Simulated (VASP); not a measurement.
# KBr: training a machine-learned force field on the fly

KBr, Fm-3m (no. 225), 24 atoms in the cell. PBE, on-the-fly training of a machine-learned force field; PAW potentials Br, K_pv (PBE set).

Ensemble: NpT.

## Input

INCAR.step1:
```
GGA      = PE             # functional
PREC     = Normal         # precision mode
ENCUT    = 280            # plane-wave cutoff, eV
EDIFF    = 1E-5           # SCF threshold, eV
NELM     = 60             # most SCF steps
ALGO     = Normal         # electronic algorithm
LREAL    = Auto         
LASPH    = True           # aspherical terms in the spheres
ISMEAR   = 0              # smearing method
SIGMA    = 0.05           # smearing width, eV
ISYM     = 0            
LWAVE    = False          # write WAVECAR
LCHARG   = False          # write CHGCAR
IBRION   = 0              # ionic algorithm
NSW      = 3000           # ionic steps
POTIM    = 2.0            # step
TEBEG    = 241          
TEEND    = 1046         
MDALGO   = 3            
ISIF     = 3              # what is computed and relaxed
LANGEVIN_GAMMA= 10 10        
LANGEVIN_GAMMA_L= 10           
PMASS    = 100          
RANDOM_SEED= 83180 0 0    
ML_LMLFF = True         
ML_MODE  = train        
KPAR     = 2            
NCORE    = 4             
```

INCAR.step2, as INCAR.step1 but for:
```
- NSW = 3000
- TEBEG = 241
- TEEND = 1046
+ NSW = 1500
+ TEBEG = 1913
+ TEEND = 1913
```

INCAR.step3, as INCAR.step2 but for:
```
- NSW = 1500
- TEEND = 1913
+ NSW = 3000
+ TEEND = 956
```

INCAR.step4:
```
GGA      = PE             # functional
PREC     = Normal         # precision mode
ENCUT    = 280            # plane-wave cutoff, eV
EDIFF    = 1E-5           # SCF threshold, eV
NELM     = 60             # most SCF steps
ALGO     = Normal         # electronic algorithm
LREAL    = Auto         
LASPH    = True           # aspherical terms in the spheres
ISMEAR   = 0              # smearing method
SIGMA    = 0.05           # smearing width, eV
ISYM     = 0            
LWAVE    = False          # write WAVECAR
LCHARG   = False          # write CHGCAR
ML_LMLFF = True         
ML_MODE  = refit        
KPAR     = 2            
NCORE    = 4             
```

KPOINTS:
```
k-points
0
Monkhorst-Pack
  2 2 1
```

ICONST:
```
LA 1 2 0
LA 1 3 0
LA 2 3 0
LR 1 0
LR 2 0
LR 3 0
S 1 0 0 0 0 0 0
S 0 1 0 0 0 0 0
S 0 0 1 0 0 0 0
S 0 0 0 1 -1 0 0
S 0 0 0 1.5 0 -1 0
```

POSCAR.step1:
```
KBr
1.0
    0.0000000000      6.6000000000      6.6000000000
    6.6000000000      0.0000000000      6.6000000000
    9.9000000000      9.9000000000      0.0000000000
Br K
12 12
Direct
    0.2500000000      0.2500000000      0.1666666667
    0.2500000000      0.2500000000      0.5000000000
    0.2500000000      0.2500000000      0.8333333333
    0.2500000000      0.7500000000      0.1666666667
    0.2500000000      0.7500000000      0.5000000000
    0.2500000000      0.7500000000      0.8333333333
    0.7500000000      0.2500000000      0.1666666667
    0.7500000000      0.2500000000      0.5000000000
    0.7500000000      0.2500000000      0.8333333333
    0.7500000000      0.7500000000      0.1666666667
    0.7500000000      0.7500000000      0.5000000000
    0.7500000000      0.7500000000      0.8333333333
    0.0000000000      0.0000000000      0.0000000000
    0.0000000000      0.0000000000      0.3333333333
    0.0000000000      0.0000000000      0.6666666667
    0.0000000000      0.5000000000      0.0000000000
    0.0000000000      0.5000000000      0.3333333333
    0.0000000000      0.5000000000      0.6666666667
    0.5000000000      0.0000000000      0.0000000000
    0.5000000000      0.0000000000      0.3333333333
    0.5000000000      0.0000000000      0.6666666667
    0.5000000000      0.5000000000      0.0000000000
    0.5000000000      0.5000000000      0.3333333333
    0.5000000000      0.5000000000      0.6666666667
```

Commands (each step's output is kept before the next begins):
```
cat potpaw_PBE.64/Br/POTCAR potpaw_PBE.64/K_pv/POTCAR > POTCAR
cp INCAR.step1 INCAR
cp POSCAR.step1 POSCAR
mpirun -np 8 vasp_std > vasp.out
cp ML_ABN ../ML_AB1
cp ML_ABN ML_AB
cp INCAR.step2 INCAR
mpirun -np 8 vasp_std > vasp.out
cp ML_ABN ../ML_AB1
cp CONTCAR POSCAR
cp ML_ABN ML_AB
cp INCAR.step3 INCAR
mpirun -np 8 vasp_std > vasp.out
cp ML_ABN ../ML_AB1
cp ML_FFN ../ML_FFB
cp ML_ABN ML_AB
cp INCAR.step4 INCAR
mpirun -np 8 vasp_std > vasp.out
cp ML_FFN ../ML_FF
```

## Result

- Force error on the training data (eV/Å): 0.0185
- Energy error on the training data (eV/atom): 0.01590
- Steps with first-principles forces: 648
- Steps in all: 6482

Stages of the training:

| From (K) | To (K) | Steps | With first-principles forces | Force error (eV/Å) |
|---|---|---|---|---|
| 241 | 1046 | 3000 | 222 | 0.0071 |
| 1913 | 1913 | 1500 | 199 | 0.0131 |
| 1913 | 956 | 1982 | 227 | 0.0190 |

Its time limit ended the stage from 1913 to 956 K at step 1982 of 3000, near 1281 K.

The force field was trained in 6482 steps, 648 of them with a first-principles calculation.

VASP 6.6.1 took 8968 s on 8 cores (Intel Xeon Platinum 8488C (Sapphire Rapids)), a shared host.
